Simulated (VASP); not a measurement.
# KCeS2: structure and properties in VASP, part 4 of 11

What structure and properties does PBEsol + U give KCeS2, and how near are they to the measured ones? The start is a computed cell from the Materials Project.

VASP 6.6.1, plane waves and PAW; the level of theory is named at each step.

Still holding for the runs below: The cell holds one magnetic atom, so no antiferromagnetic order fits into it. Experiment finds antiferromagnetic order in this phase (below 0.38 K, arxiv:2005.06300), so this ferromagnetic run describes another state. DFT+U on an f shell has many metastable occupations, and no search among them was made.

So far, gap on the k-mesh (eV): step 2 (magnetic order: ferromagnetic) 2.29; step 6 (relaxing cell and atoms (PBEsol + U)) 2.29.

### Step 7. Second relaxation

Level of this step: PBEsol, DFT+U (Ce f 6 eV), spin-polarised from a ferromagnetic start (one magnetic atom a cell); plane waves and PAW (K_sv, Ce, S) (VASP).

The basis stayed that of the start cell while the cell moved. A rerun from the cell reached resets it; the error of the finite cutoff stays.

Input file INCAR:

```
SYSTEM = KCeS2
PREC = Accurate
ENCUT = 400
EDIFF = 1E-06
NELM = 150
ISMEAR = 0
SIGMA = 0.05
LREAL = .FALSE.
ALGO = Normal
GGA = PS
NBANDS = 25
ISPIN = 2
MAGMOM = 0 1 0 0
LDAU = .TRUE.
LDAUTYPE = 2
LDAUL = -1 3 -1
LDAUU = 0 6 0
LDAUJ = 0 0 0
LDAUPRINT = 1
LASPH = .TRUE.
LMAXMIX = 6
AMIX = 0.2
BMIX = 1E-04
AMIX_MAG = 0.8
BMIX_MAG = 1E-04
LORBIT = 11
LWAVE = .FALSE.
LCHARG = .FALSE.
KPAR = 8
IBRION = 2
NSW = 60
ISIF = 3
EDIFFG = -0.01
```

Input file POSCAR:

```
KCeS2
1.0
    2.1041055605      1.2148059118      7.2583261421
   -2.1041055605      1.2148059118      7.2583261421
    0.0000000000     -2.4296118235      7.2583261421
K Ce S
1 1 2
Direct
    0.5000000000      0.5000000000      0.5000000000
    0.0000000000      0.0000000000      0.0000000000
    0.2629669045      0.2629669045      0.2629669045
    0.7370330955      0.7370330955      0.7370330955
```

Input file KPOINTS:

```
Automatic mesh
0
Gamma
7 7 7
0 0 0
```

The projector-augmented-wave data sets are K_sv, Ce and S (PBE family, release 64).

On the command line:

```bash
$ mpirun -np 8 vasp_std
```

The program printed:

```text
[... set-up lines as in an earlier step ...]
 entering main loop
       N       E                     dE             d eps       ncg     rms          rms(c)
DAV:   1     0.294889917429E+03    0.29489E+03   -0.11474E+04  4400   0.108E+03
DAV:   2     0.199812221737E+02   -0.27491E+03   -0.25147E+03  5452   0.265E+02
DAV:   3    -0.204390496541E+02   -0.40420E+02   -0.39676E+02  5748   0.117E+02
DAV:   4    -0.229599034986E+02   -0.25209E+01   -0.24974E+01  7380   0.243E+01
DAV:   5    -0.230980879753E+02   -0.13818E+00   -0.13811E+00  6807   0.573E+00    0.114E+01
DAV:   6    -0.209115498216E+02    0.21865E+01   -0.60019E+00  6118   0.121E+01    0.670E+00
DAV:   7    -0.210206429364E+02   -0.10909E+00   -0.13717E+00  7318   0.473E+00    0.646E+00
DAV:   8    -0.215909195105E+02   -0.57028E+00   -0.37706E+00  6455   0.630E+00    0.568E+00
DAV:   9    -0.224236088860E+02   -0.83269E+00   -0.50831E-01  7511   0.362E+00    0.450E+00
DAV:  10    -0.222172801544E+02    0.20633E+00   -0.81381E-01  7319   0.686E+00    0.249E+00
DAV:  11    -0.228665136626E+02   -0.64923E+00   -0.14184E-01  7536   0.376E+00    0.120E+00
DAV:  12    -0.228775691535E+02   -0.11055E-01   -0.27223E-02  7085   0.108E+00    0.680E-01
DAV:  13    -0.228794335509E+02   -0.18644E-02   -0.25098E-02  6481   0.111E+00    0.252E-01
DAV:  14    -0.228770328084E+02    0.24007E-02   -0.53719E-03  7274   0.447E-01    0.174E-01
DAV:  15    -0.228797153197E+02   -0.26825E-02   -0.12673E-03  7076   0.271E-01    0.105E-01
DAV:  16    -0.228806713774E+02   -0.95606E-03   -0.44629E-04  7657   0.157E-01    0.608E-02
DAV:  17    -0.228811566887E+02   -0.48531E-03   -0.44169E-04  7149   0.158E-01    0.290E-02
DAV:  18    -0.228812405638E+02   -0.83875E-04   -0.10246E-04  6713   0.701E-02    0.268E-02
DAV:  19    -0.228813146754E+02   -0.74112E-04   -0.74941E-05  7024   0.683E-02    0.242E-02
DAV:  20    -0.228814157843E+02   -0.10111E-03   -0.62720E-04  6956   0.197E-01    0.255E-02
DAV:  21    -0.228814713613E+02   -0.55577E-04   -0.94629E-05  6913   0.598E-02    0.209E-02
DAV:  22    -0.228815304991E+02   -0.59138E-04   -0.48792E-05  7015   0.589E-02    0.102E-02
DAV:  23    -0.228815501769E+02   -0.19678E-04   -0.42667E-05  6763   0.493E-02    0.425E-03
DAV:  24    -0.228815527458E+02   -0.25689E-05   -0.30057E-06  4785   0.108E-02    0.205E-03
DAV:  25    -0.228815534411E+02   -0.69527E-06   -0.26755E-06  5332   0.131E-02
   1 F= -.22881553E+02 E0= -.22881553E+02  d E =-.228816E+02  mag=     1.0000
 curvature:   0.00 expect dE= 0.000E+00 dE for cont linesearch  0.000E+00
 trial: gam= 0.00000 g(F)=  0.112E-07 g(S)=  0.782E-05 ort = 0.000E+00 (trialstep = 0.100E+01)
 search vector abs. value=  0.783E-05
 reached required accuracy - stopping structural energy minimisation
```

Wall time 6.1 min (8 MPI ranks of Intel Xeon Platinum 8259CL at 2.50GHz (Skylake/Cascade Lake), shared host); peak memory 4.5 GiB; 32 min of CPU time.

OUTCAR, selected parts (step 7):

```text
  LATTYP: Found a trigonal (rhomboedric) cell.
 ALAT       =     7.6541695825
 COS(alpha) =     0.8488636660

The static configuration has the point symmetry D_3d.

 Found     44 irreducible k-points:

   ENCUT  =  400.0 eV  29.40 Ry    5.42 a.u.  12.48 12.48 12.48*2*pi/ulx,y,z

   NELECT =      33.0000    total number of electrons

atom =   2  type =  2  l = 3

 onsite density matrix

spin component  1

  0.4319  0.0000  0.0000  0.4774  0.0000  0.0000  0.0000
  0.0000  0.0119 -0.0000 -0.0000  0.0029 -0.0000 -0.0000
  0.0000 -0.0000  0.0048  0.0000  0.0000  0.0029  0.0000
  0.4774 -0.0000  0.0000  0.5702  0.0000  0.0000 -0.0000
  0.0000  0.0029  0.0000  0.0000  0.0048 -0.0000  0.0000
  0.0000 -0.0000  0.0029  0.0000 -0.0000  0.0119  0.0000
  0.0000 -0.0000  0.0000 -0.0000  0.0000  0.0000  0.0047

spin component  2

  0.0095  0.0000 -0.0000 -0.0077  0.0000  0.0000  0.0000
  0.0000  0.0103 -0.0000 -0.0000  0.0024 -0.0000 -0.0000
 -0.0000 -0.0000  0.0043  0.0000 -0.0000  0.0024  0.0000
 -0.0077 -0.0000  0.0000  0.0065  0.0000  0.0000 -0.0000
  0.0000  0.0024 -0.0000  0.0000  0.0043 -0.0000  0.0000
  0.0000 -0.0000  0.0024  0.0000 -0.0000  0.0103  0.0000
  0.0000 -0.0000  0.0000 -0.0000  0.0000  0.0000  0.0044

 occupancies and eigenvectors

  o =  0.0002  v =  0.0000  0.0000  0.0000  0.0000  0.0000  0.0000  0.0000 -0.6346  0.0000 -0.0000 -0.7729  0.0000  0.0000  0.0000      0.0000  0.0000  0.0000  0.0000  0.0000  0.0000  0.0000  0.0000  0.0000  0.0000  0.0000  0.0000  0.0000  0.0000
  o =  0.0035  v =  0.0000  0.0000  0.0000  0.0000  0.0000  0.0000  0.0000 -0.0000  0.3344  0.0000  0.0000 -0.9424 -0.0000  0.0000      0.0000  0.0000  0.0000  0.0000  0.0000  0.0000  0.0000  0.0000  0.0000  0.0000  0.0000  0.0000  0.0000  0.0000
  o =  0.0035  v =  0.0000  0.0000  0.0000  0.0000  0.0000  0.0000  0.0000 -0.0000 -0.0000  0.9424 -0.0000  0.0000 -0.3344 -0.0000      0.0000  0.0000  0.0000  0.0000  0.0000  0.0000  0.0000  0.0000  0.0000  0.0000  0.0000  0.0000  0.0000  0.0000
  o =  0.0037  v =  0.0000 -0.3359 -0.0000  0.0000  0.9419  0.0000 -0.0000  0.0000  0.0000  0.0000  0.0000  0.0000  0.0000  0.0000      0.0000  0.0000  0.0000  0.0000  0.0000  0.0000  0.0000  0.0000  0.0000  0.0000  0.0000  0.0000  0.0000  0.0000
  o =  0.0037  v = -0.0000 -0.0000  0.9419 -0.0000  0.0000 -0.3359 -0.0000  0.0000  0.0000  0.0000  0.0000  0.0000  0.0000  0.0000      0.0000  0.0000  0.0000  0.0000  0.0000  0.0000  0.0000  0.0000  0.0000  0.0000  0.0000  0.0000  0.0000  0.0000
  o =  0.0044  v =  0.0000  0.0000  0.0000  0.0000  0.0000  0.0000  0.0000 -0.0000 -0.0000  0.0000  0.0000  0.0000 -0.0000  1.0000      0.0000  0.0000  0.0000  0.0000  0.0000  0.0000  0.0000  0.0000  0.0000  0.0000  0.0000  0.0000  0.0000  0.0000
  o =  0.0047  v = -0.0000 -0.0000  0.0000 -0.0000  0.0000 -0.0000  1.0000  0.0000  0.0000  0.0000  0.0000  0.0000  0.0000  0.0000      0.0000  0.0000  0.0000  0.0000  0.0000  0.0000  0.0000  0.0000  0.0000  0.0000  0.0000  0.0000  0.0000  0.0000
  o =  0.0111  v =  0.0000  0.0000  0.0000  0.0000  0.0000  0.0000  0.0000 -0.0000 -0.0001 -0.3344 -0.0000 -0.0000 -0.9424  0.0000      0.0000  0.0000  0.0000  0.0000  0.0000  0.0000  0.0000  0.0000  0.0000  0.0000  0.0000  0.0000  0.0000  0.0000
  o =  0.0111  v =  0.0000  0.0000  0.0000  0.0000  0.0000  0.0000  0.0000 -0.0000  0.9424 -0.0000  0.0000  0.3344 -0.0001 -0.0000      0.0000  0.0000  0.0000  0.0000  0.0000  0.0000  0.0000  0.0000  0.0000  0.0000  0.0000  0.0000  0.0000  0.0000
  o =  0.0130  v = -0.0000 -0.0000 -0.3359  0.0000 -0.0000 -0.9419  0.0000  0.0000  0.0000  0.0000  0.0000  0.0000  0.0000  0.0000      0.0000  0.0000  0.0000  0.0000  0.0000  0.0000  0.0000  0.0000  0.0000  0.0000  0.0000  0.0000  0.0000  0.0000
  o =  0.0130  v = -0.0000  0.9419 -0.0000  0.0000  0.3359 -0.0000 -0.0000  0.0000  0.0000  0.0000  0.0000  0.0000  0.0000  0.0000      0.0000  0.0000  0.0000  0.0000  0.0000  0.0000  0.0000  0.0000  0.0000  0.0000  0.0000  0.0000  0.0000  0.0000
  o =  0.0158  v =  0.0000  0.0000  0.0000  0.0000  0.0000  0.0000  0.0000 -0.7729 -0.0000  0.0000  0.6346 -0.0000  0.0000  0.0000      0.0000  0.0000  0.0000  0.0000  0.0000  0.0000  0.0000  0.0000  0.0000  0.0000  0.0000  0.0000  0.0000  0.0000
  o =  0.0187  v = -0.7561 -0.0000  0.0000  0.6545 -0.0000  0.0000  0.0000  0.0000  0.0000  0.0000  0.0000  0.0000  0.0000  0.0000      0.0000  0.0000  0.0000  0.0000  0.0000  0.0000  0.0000  0.0000  0.0000  0.0000  0.0000  0.0000  0.0000  0.0000
  o =  0.9834  v = -0.6545  0.0000 -0.0000 -0.7561 -0.0000 -0.0000 -0.0000  0.0000  0.0000  0.0000  0.0000  0.0000  0.0000  0.0000      0.0000  0.0000  0.0000  0.0000  0.0000  0.0000  0.0000  0.0000  0.0000  0.0000  0.0000  0.0000  0.0000  0.0000

 E-fermi :   2.5537

 spin component 1
 k-point     1 :       0.0000    0.0000    0.0000
  band No.  band energies     occupation
    ...
     13       0.7217      1.00000
     14       1.2605      1.00000
     15       2.1033      1.00000
     16       2.2952      1.00000
     17       2.2952      1.00000
     18       5.7275      0.00000
     19       5.7275      0.00000
     20       6.2146      0.00000
     21       6.2510      0.00000
     22       7.3650      0.00000
    ...

 k-point     2 :       0.1429   -0.0000   -0.0000
  band No.  band energies     occupation
    ...
     13       0.8124      1.00000
     14       1.2867      1.00000
     15       1.6858      1.00000
     16       2.1351      1.00000
     17       2.1508      1.00000
     18       5.5819      0.00000
     19       6.0443      0.00000
     20       6.3493      0.00000
     21       6.7645      0.00000
     22       7.0615      0.00000
    ...

 k-point     3 :       0.2857   -0.0000   -0.0000
  band No.  band energies     occupation
    ...
     13       0.9571      1.00000
     14       1.0100      1.00000
     15       1.3411      1.00000
     16       1.9173      1.00000
     17       2.0295      1.00000
     18       5.2807      0.00000
     19       6.5731      0.00000
     20       6.6362      0.00000
     21       6.8539      0.00000
     22       7.3352      0.00000
    ...

 k-point     4 :       0.4286   -0.0000   -0.0000
  band No.  band energies     occupation
    ...
     13       0.9807      1.00000
     14       1.2410      1.00000
     15       1.3607      1.00000
     16       1.6355      1.00000
     17       1.8800      1.00000
     18       5.0731      0.00000
     19       6.7826      0.00000
     20       6.9447      0.00000
     21       7.1127      0.00000
     22       7.3315      0.00000
    ...

  Total        0.0179632      0.0179632     -0.0017463      0.0000000     -0.0000000      0.0000000
  in kB        0.2585421      0.2585421     -0.0251342      0.0000000     -0.0000000      0.0000000
  external PRESSURE =       0.1639833 kB  Pullay stress =       0.0000000 kB

 POSITION                                       TOTAL-FORCE (eV/Angst)
 -----------------------------------------------------------------------------------
      0.00000      0.00000     10.88749        -0.000000     -0.000000      0.000000
      0.00000      0.00000      0.00000         0.000000      0.000000      0.000000
      0.00000      0.00000      5.72610         0.000000      0.000000      0.000341
      0.00000      0.00000     16.04888         0.000000     -0.000000     -0.000341
 -----------------------------------------------------------------------------------
    total drift:                               -0.000000     -0.000000     -0.000000

  FREE ENERGIE OF THE ION-ELECTRON SYSTEM (eV)
  ---------------------------------------------------
  free  energy   TOTEN  =       -22.8815534411 eV

  energy  without entropy=      -22.8815534411  energy(sigma->0) =      -22.88155344

 total charge
# of ion       s       p       d       f       tot
--------------------------------------------------
    1        1.959   5.568   0.034   0.000   7.561
    2        2.013   5.735   0.664   1.086   9.497
    3        1.319   2.423   0.000   0.000   3.743
    4        1.319   2.423   0.000   0.000   3.743
--------------------------------------------------
tot          6.612  16.149   0.697   1.086  24.544

[... 6 parts as in an earlier step ...]

[... 11 further parts left out ...]
```

CONTCAR:

```
KCeS2
   1.00000000000000
     2.1041055604999999    1.2148059118000001    7.2583261420999996
    -2.1041055604999999    1.2148059118000001    7.2583261420999996
     0.0000000000000000   -2.4296118235000002    7.2583261420999996
  K               Ce              S
     1     1     2
Direct
     0.5000000000000000    0.5000000000000000    0.5000000000000000
     0.0000000000000000    0.0000000000000000    0.0000000000000000
     0.2629669044999972    0.2629669044999972    0.2629669044999972
     0.7370330955000028    0.7370330955000028    0.7370330955000028
```

Little changed from the start: no atom moved by 0.005 Å and no cell edge by 0.1 %.

Numbers from this step:

* Fermi energy: 2.554 eV
* pressure: 0.01640 GPa
* SCF cycles over all ionic steps: 25

It ends with forces under 0.001 eV/Å and a pressure of 0.02 GPa. The volume moved by under 0.01 %: the run met its threshold at the first step.

(Part 4 of 11 ends here.)

[Lines on the potential files, build, host, timing and source positions are cut from VASP's logs without a mark.]

[Logs are printed without paths, hosts, clocks, repeated set-up lines and the standing remarks that a program may print on its own settings, such as how far it seeks lower states.]

[Hosts, paths, dates, database ids (printed as entryN), source tags and the programs' standing remarks are cut or masked in the printed files.]

[A measured line is paired with the nearest computed mode of its activity, which favours agreement.]

[In band tables of VASP the shares of atoms and orbitals are scaled to a sum of 1 inside the atoms' spheres.]
